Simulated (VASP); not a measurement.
# ScCo3C (Pm-3m) in VASP: notebook, part 2 of 2

VASP 6.6.1.

## (4) Single point, PBEsol, collinear spin, ferromagnetic start

INCAR

```
SYSTEM = ScCo3C
PREC = Accurate ; ENCUT = 550
EDIFF = 1E-6 ; ISMEAR = 0
SIGMA = 0.05 ; LREAL = .FALSE.
LASPH = .TRUE. ; NELM = 100
ALGO = Normal ; ISIF = 2
LWAVE = .FALSE. ; LCHARG = .FALSE.
ISPIN = 2 ; MAGMOM = 2 2 2 0 0
LORBIT = 11 ; LMAXMIX = 4
GGA = PS ; ADDGRID = .FALSE.
```

KPOINTS

```
Automatic mesh
0
G
  5 5 5
  0 0 0
```

POSCAR

```
ScCo3C
1.0
    3.7809382600      0.0000000000      0.0000000000
    0.0000000000      3.7809382600      0.0000000000
    0.0000000000      0.0000000000      3.7809382600
Co Sc C
3 1 1
Direct
    0.5274780000      0.4980660000     -0.0145370000
    0.4915460000      0.0031040000      0.5031230000
   -0.0034020000      0.5085580000      0.4913640000
    0.0037330000     -0.0242050000      0.0223390000
    0.5293360000      0.4993610000      0.5053890000
```

Potentials or basis: VASP PAW PBE potentials, release 64 (Co, Sc_sv, C).

On the command line:

```console
$ cat potpaw_PBE.64/Co/POTCAR potpaw_PBE.64/Sc_sv/POTCAR potpaw_PBE.64/C/POTCAR > POTCAR
$ mpirun -np 1 vasp_std > vasp.out
```

OUTCAR:

```text
SYSTEM = ScCo3C
   PREC = Accurate
   ENCUT = 550
   EDIFF = 1E-6
   ISMEAR = 0
   LREAL = .FALSE.
   LASPH = .TRUE.
   NELM = 100
   ISIF = 2
   ISPIN = 2
   LORBIT = 11
   GGA = PS

 Found     63 irreducible k-points:

 Following reciprocal coordinates:
            Coordinates               Weight
  0.000000  0.000000  0.000000      1.000000
  0.200000  0.000000  0.000000      2.000000
  0.000000  0.200000  0.000000      2.000000
  0.000000  0.000000  0.200000      2.000000
  0.400000  0.000000  0.000000      2.000000
  0.000000  0.400000  0.000000      2.000000
   k-points           NKPTS =     63   k-points in BZ     NKDIM =     63   number of bands    NBANDS=     28
   number of dos      NEDOS =    301   number of ions     NIONS =      5
   total plane-waves  NPLWV =  27000
   dimension x,y,z NGX =    30 NGY =   30 NGZ =   30
   dimension x,y,z NGXF=    60 NGYF=   60 NGZF=   60
   ions per type =               3   1   1
   NGX,Y,Z   is equivalent  to a cutoff of  13.19, 13.19, 13.19 a.u.
   NGXF,Y,Z  is equivalent  to a cutoff of  26.38, 26.38, 26.38 a.u.
 SYSTEM =  ScCo3C
   PREC   = accura    normal or accurate (medium, high low for compatibility)
   ISTART =      0    job   : 0-new  1-cont  2-samecut
   ICHARG =      2    charge: 1-file 2-atom 10-const
   ISPIN  =      2    spin polarized calculation?
   LNONCOLLINEAR =      F non collinear calculations
   LSORBIT =      F    spin-orbit coupling
   LASPH  =      T    aspherical Exc in radial PAW
   ENCUT  =  550.0 eV  40.42 Ry    6.36 a.u.   7.23  7.23  7.23*2*pi/ulx,y,z
   NELM   =    100;   NELMIN=  2; NELMDL= -5     # of ELM steps
   EDIFF  = 0.1E-05   stopping-criterion for ELM
   LREAL  =      F    real-space projection
   EDIFFG = 0.1E-04   stopping-criterion for IOM
   NSW    =      0    number of steps for IOM
   IBRION =     -1    ionic relax: 0-MD 1-quasi-New 2-CG
   NFREE  =      0    steps in history (QN), initial steepest desc. (CG)
   ISIF   =      2    stress and relaxation
   ISYM   =      2    0-nonsym 1-usesym 2-fastsym
   POTIM  = 0.5000    time-step for ionic-motion
   TEBEG  =    0.0;   TEEND  =   0.0 temperature during run
   PSTRESS=    0.0 pullay stress
[... 45 lines left out ...]
 fundamental gap:      0.0975703115
 Fermi energy:         9.0774346483

 spin component 1

 k-point     1 :       0.0000    0.0000    0.0000
  band No.  band energies     occupation
      1     -39.5990      1.00000
      2     -18.3744      1.00000
      3     -18.3652      1.00000
      4     -18.3622      1.00000
      5      -4.6888      1.00000
      6       3.3939      1.00000
[... 175 lines left out ...]
     27      12.2651      0.00000
     28      12.9731      0.00000

 [... further k-points ...]

 spin component 2

 k-point     1 :       0.0000    0.0000    0.0000
  band No.  band energies     occupation
      1     -39.5991      1.00000
      2     -18.3745      1.00000
      3     -18.3653      1.00000
      4     -18.3623      1.00000
      5      -4.6888      1.00000
      6       3.3939      1.00000
[... 175 lines left out ...]
     27      12.2650      0.00000
     28      12.9730      0.00000

 [... further k-points ...]

------------------------ aborting loop because EDIFF is reached ----------------------------------------

  FORCE on cell =-STRESS in cart. coord.  units (eV):
  Direction    XX          YY          ZZ          XY          YZ          ZX
  --------------------------------------------------------------------------------------
  -------------------------------------------------------------------------------------
  Total        0.3145546     -0.9230428     -0.3103451      0.2304739     -0.0561802     -0.1596390
  in kB        9.3241197    -27.3611084     -9.1993424      6.8317752     -1.6653114     -4.7320666
  external PRESSURE =      -9.0787771 kB  Pullay stress =       0.0000000 kB

 VOLUME and BASIS-vectors are now :
 -----------------------------------------------------------------------------
  energy-cutoff  :      550.00
  volume of cell :       54.05
      direct lattice vectors                 reciprocal lattice vectors
     3.780938260  0.000000000  0.000000000     0.264484615  0.000000000  0.000000000
     0.000000000  3.780938260  0.000000000     0.000000000  0.264484615  0.000000000
     0.000000000  0.000000000  3.780938260     0.000000000  0.000000000  0.264484615

 POSITION                                       TOTAL-FORCE (eV/Angst)
 -----------------------------------------------------------------------------------
      1.99436      1.88316      3.72597        -0.857214     -0.170573      1.280682
      1.85851      0.01174      1.90228         0.408987     -0.225567      0.015961
      3.76808      1.92283      1.85782         1.992879     -0.539158      0.402940
      0.01411      3.68942      0.08446         0.178394      0.822103     -0.757041
      2.00139      1.88805      1.91084        -1.723046      0.113195     -0.942543
 -----------------------------------------------------------------------------------
    total drift:                               -0.000703      0.000392     -0.000099

  FREE ENERGIE OF THE ION-ELECTRON SYSTEM (eV)
  ---------------------------------------------------
  free  energy   TOTEN  =       -41.0018718070 eV

  energy  without entropy=      -41.0004108155  energy(sigma->0) =      -41.00114131

 total charge

# of ion       s       p       d       tot
------------------------------------------
    1        0.472   0.595   7.511   8.578
    2        0.466   0.584   7.501   8.551
    3        0.478   0.603   7.526   8.608
    4        2.280   6.217   1.160   9.657
    5        0.882   1.544   0.000   2.426
--------------------------------------------------
tot          4.577   9.543  23.698  37.819

 magnetization (x)

# of ion       s       p       d       tot
------------------------------------------
    1       -0.000  -0.000   0.000   0.000
    2       -0.000  -0.000  -0.000  -0.000
    3       -0.000  -0.000   0.000   0.000
    4       -0.000  -0.000  -0.000  -0.000
    5       -0.000  -0.000   0.000  -0.000
--------------------------------------------------
tot         -0.000  -0.000   0.000   0.000
```

OSZICAR:

```text
N       E                     dE             d eps       ncg     rms          rms(c)
DAV:   1     0.376313254998E+03    0.37631E+03   -0.19161E+04  7056   0.197E+03
DAV:   2    -0.968801428908E+01   -0.38600E+03   -0.37584E+03  7072   0.496E+02
DAV:   3    -0.450962687049E+02   -0.35408E+02   -0.34002E+02  9904   0.171E+02
DAV:   4    -0.470011302269E+02   -0.19049E+01   -0.18641E+01 10328   0.344E+01
DAV:   5    -0.470704327386E+02   -0.69303E-01   -0.69137E-01  9872   0.728E+00    0.294E+01
DAV:   6    -0.477658958520E+02   -0.69546E+00   -0.94412E+01  9832   0.117E+02    0.243E+01
DAV:   7    -0.411526204232E+02    0.66133E+01   -0.43908E+01  9592   0.864E+01    0.896E+00
DAV:   8    -0.435445188327E+02   -0.23919E+01   -0.21892E+01 11960   0.655E+01    0.202E+01
DAV:   9    -0.411405481753E+02    0.24040E+01   -0.16441E+01 10952   0.408E+01    0.484E+00
DAV:  10    -0.412750824104E+02   -0.13453E+00   -0.40909E+00 11340   0.246E+01    0.638E+00
DAV:  11    -0.410023639897E+02    0.27272E+00   -0.14532E+00 12016   0.173E+01    0.106E+00
DAV:  12    -0.410031395679E+02   -0.77558E-03   -0.56333E-02  8840   0.223E+00    0.577E-01
DAV:  13    -0.410019231199E+02    0.12164E-02   -0.51448E-03 11576   0.841E-01    0.211E-01
DAV:  14    -0.410018706563E+02    0.52464E-04   -0.66457E-04 10500   0.254E-01    0.819E-02
DAV:  15    -0.410018694012E+02    0.12551E-05   -0.17429E-04 10852   0.124E-01    0.344E-02
DAV:  16    -0.410018722388E+02   -0.28376E-05   -0.29072E-05 11152   0.573E-02    0.141E-02
DAV:  17    -0.410018718070E+02    0.43182E-06   -0.35697E-06  5688   0.223E-02
   1 F= -.41001872E+02 E0= -.41001141E+02  d E =-.146099E-02  mag=     0.0003
```

Wall time 2 min (1 thread of Intel Xeon 6975P-C (Granite Rapids), shared host); peak memory 0.3 GiB.

These settings aren't checked as converged: the numbers below hold their error.

Results:

```yaml
Free_energy: -41.0019 eV
Pressure: -0.9 GPa
Largest_force: 2.103 eV/Å
Band_gap_on_the_k_mesh: none (metal or under the smearing width)
Net_moment: 0.00 μB per cell
Valence_electrons_inside_the_program's_atomic_spheres: Co 8.58, 8.55, 8.61; Sc 9.66; C 2.43
```

Caveat: the starting moments collapsed, and a magnetic state may lie lower; the PAW data sets were made with another functional, which shifts forces and pressure a little.

## (5) Single point, PBEsol, collinear spin, ferromagnetic start

Changes to INCAR since step 4:

```diff
@@ -1,3 +1,3 @@
 SYSTEM = ScCo3C
-PREC = Accurate ; ENCUT = 550
+PREC = Low ; ENCUT = 550
 EDIFF = 1E-6 ; ISMEAR = 0
```

KPOINTS is that of step 4.

POSCAR

```
ScCo3C
1.0
    3.7809382600      0.0000000000      0.0000000000
    0.0000000000      3.7809382600      0.0000000000
    0.0000000000      0.0000000000      3.7809382600
Co Sc C
3 1 1
Direct
    0.5000000000      0.5000000000      0.0000000000
    0.5000000000      0.0000000000      0.5000000000
    0.0000000000      0.5000000000      0.5000000000
    0.0000000000      0.0000000000      0.0000000000
    0.5000000000      0.5000000000      0.5000000000
```

Potentials or basis: VASP PAW PBE potentials, release 64 (Co, Sc_sv, C).

On the command line:

```console
$ cat potpaw_PBE.64/Co/POTCAR potpaw_PBE.64/Sc_sv/POTCAR potpaw_PBE.64/C/POTCAR > POTCAR
$ mpirun -np 1 vasp_std > vasp.out
```

OUTCAR:

```text
SYSTEM = ScCo3C
   PREC = Low
   ENCUT = 550
   EDIFF = 1E-6
   ISMEAR = 0
   LREAL = .FALSE.
   LASPH = .TRUE.
   NELM = 100
   ISIF = 2
   ISPIN = 2
   LORBIT = 11
   GGA = PS

 Found     10 irreducible k-points:

 Following reciprocal coordinates:
            Coordinates               Weight
  0.000000  0.000000  0.000000      1.000000
  0.200000  0.000000  0.000000      6.000000
  0.400000  0.000000  0.000000      6.000000
[... 473 lines left out ...]
      direct lattice vectors                 reciprocal lattice vectors
     3.780938260  0.000000000  0.000000000     0.264484615  0.000000000  0.000000000
     0.000000000  3.780938260  0.000000000     0.000000000  0.264484615  0.000000000
     0.000000000  0.000000000  3.780938260     0.000000000  0.000000000  0.264484615

 POSITION                                       TOTAL-FORCE (eV/Angst)
 -----------------------------------------------------------------------------------
      1.89047      1.89047      0.00000         0.000000      0.000000      0.000000
      1.89047      0.00000      1.89047         0.000000      0.000000      0.000000
      0.00000      1.89047      1.89047         0.000000      0.000000      0.000000
      0.00000      0.00000      0.00000         0.000000      0.000000      0.000000
      1.89047      1.89047      1.89047         0.000000      0.000000      0.000000
 -----------------------------------------------------------------------------------
    total drift:                                0.000000     -0.000000      0.000000

  FREE ENERGIE OF THE ION-ELECTRON SYSTEM (eV)
  ---------------------------------------------------
  free  energy   TOTEN  =       -41.2821996963 eV

  energy  without entropy=      -41.2795784087  energy(sigma->0) =      -41.28088905

 total charge

# of ion       s       p       d       tot
------------------------------------------
    1        0.467   0.591   7.498   8.556
    2        0.467   0.591   7.498   8.556
    3        0.467   0.591   7.498   8.556
    4        2.276   6.215   1.141   9.631
    5        0.877   1.534   0.000   2.411
--------------------------------------------------
tot          4.555   9.522  23.634  37.710

 magnetization (x)

# of ion       s       p       d       tot
------------------------------------------
    1        0.000   0.000  -0.001  -0.001
    2        0.000   0.000  -0.001  -0.001
    3        0.000   0.000  -0.001  -0.001
    4        0.000   0.000   0.000   0.000
    5        0.000   0.000   0.000   0.000
--------------------------------------------------
tot          0.000   0.000  -0.002  -0.002
```

OSZICAR:

```text
N       E                     dE             d eps       ncg     rms          rms(c)
DAV:   1     0.376086816908E+03    0.37609E+03   -0.19199E+04  1120   0.198E+03
DAV:   2    -0.999612666990E+01   -0.38608E+03   -0.37639E+03  1120   0.494E+02
DAV:   3    -0.454702220174E+02   -0.35474E+02   -0.33982E+02  1616   0.169E+02
DAV:   4    -0.473302787590E+02   -0.18601E+01   -0.18229E+01  1580   0.338E+01
DAV:   5    -0.474059546772E+02   -0.75676E-01   -0.75456E-01  1592   0.762E+00    0.290E+01
DAV:   6    -0.480153546019E+02   -0.60940E+00   -0.94267E+01  1560   0.116E+02    0.238E+01
DAV:   7    -0.413357902393E+02    0.66796E+01   -0.42654E+01  1488   0.800E+01    0.717E+00
DAV:   8    -0.413567176558E+02   -0.20927E-01   -0.44936E+00  1776   0.173E+01    0.322E+00
DAV:   9    -0.412888140400E+02    0.67904E-01   -0.38787E-01  1788   0.670E+00    0.105E+00
DAV:  10    -0.412838460650E+02    0.49680E-02   -0.48619E-02  1720   0.215E+00    0.456E-01
DAV:  11    -0.412822851453E+02    0.15609E-02   -0.37206E-03  1516   0.586E-01    0.200E-01
DAV:  12    -0.412821864992E+02    0.98646E-04   -0.35753E-04  1568   0.181E-01    0.941E-02
DAV:  13    -0.412821871352E+02   -0.63600E-06   -0.20366E-04  1788   0.111E-01    0.402E-02
DAV:  14    -0.412821990615E+02   -0.11926E-04   -0.36451E-05  1816   0.641E-02    0.137E-02
DAV:  15    -0.412821996963E+02   -0.63474E-06   -0.39981E-06  1324   0.214E-02
   1 F= -.41282200E+02 E0= -.41280889E+02  d E =-.262129E-02  mag=    -0.0008
```

Wall time 13 s (1 thread of Intel Xeon 6975P-C (Granite Rapids), shared host); peak memory 0.14 GiB.

These settings aren't checked as converged: the numbers below hold their error.

What came out:

```yaml
Free_energy: -41.2822 eV
Pressure: -3.6 GPa
Band_gap_on_the_k_mesh: none (metal or under the smearing width)
Net_moment: 0.00 μB per cell
Valence_electrons_inside_the_program's_atomic_spheres: Co 8.56; Sc 9.63; C 2.41
```

Caveat: the starting moments collapsed, and a magnetic state may lie lower; the PAW data sets were made with another functional, which shifts forces and pressure a little.

## (6) Single point, PBEsol, collinear spin, ferromagnetic start

INCAR is that of step 5.

KPOINTS is that of step 5.

POSCAR

```
ScCo3C
1.0
    3.7809382600      0.0000000000      0.0000000000
    0.0000000000      3.7809382600      0.0000000000
    0.0000000000      0.0000000000      3.7809382600
Co Sc C
3 1 1
Direct
    0.5274780000      0.4980660000     -0.0145370000
    0.4915460000      0.0031040000      0.5031230000
   -0.0034020000      0.5085580000      0.4913640000
    0.0037330000     -0.0242050000      0.0223390000
    0.5293360000      0.4993610000      0.5053890000
```

Potentials or basis: VASP PAW PBE potentials, release 64 (Co, Sc_sv, C).

On the command line:

```console
$ cat potpaw_PBE.64/Co/POTCAR potpaw_PBE.64/Sc_sv/POTCAR potpaw_PBE.64/C/POTCAR > POTCAR
$ mpirun -np 1 vasp_std > vasp.out
```

Run time: 60 s. Hardware: 1 thread of Intel Xeon 6975P-C (Granite Rapids), shared host; peak memory 0.24 GiB.

These settings aren't checked as converged: the numbers below hold their error.

Results:

- Free energy: -41.0013 eV
- Pressure: -0.9 GPa
- Largest force: 2.105 eV/Å
- Band gap on the k mesh: none (metal or under the smearing width)
- Net moment: 0.00 μB per cell
- Valence electrons inside the program's atomic spheres: Co 8.58, 8.55, 8.61; Sc 9.66; C 2.43

Caveat: the starting moments collapsed, and a magnetic state may lie lower; the PAW data sets were made with another functional, which shifts forces and pressure a little.
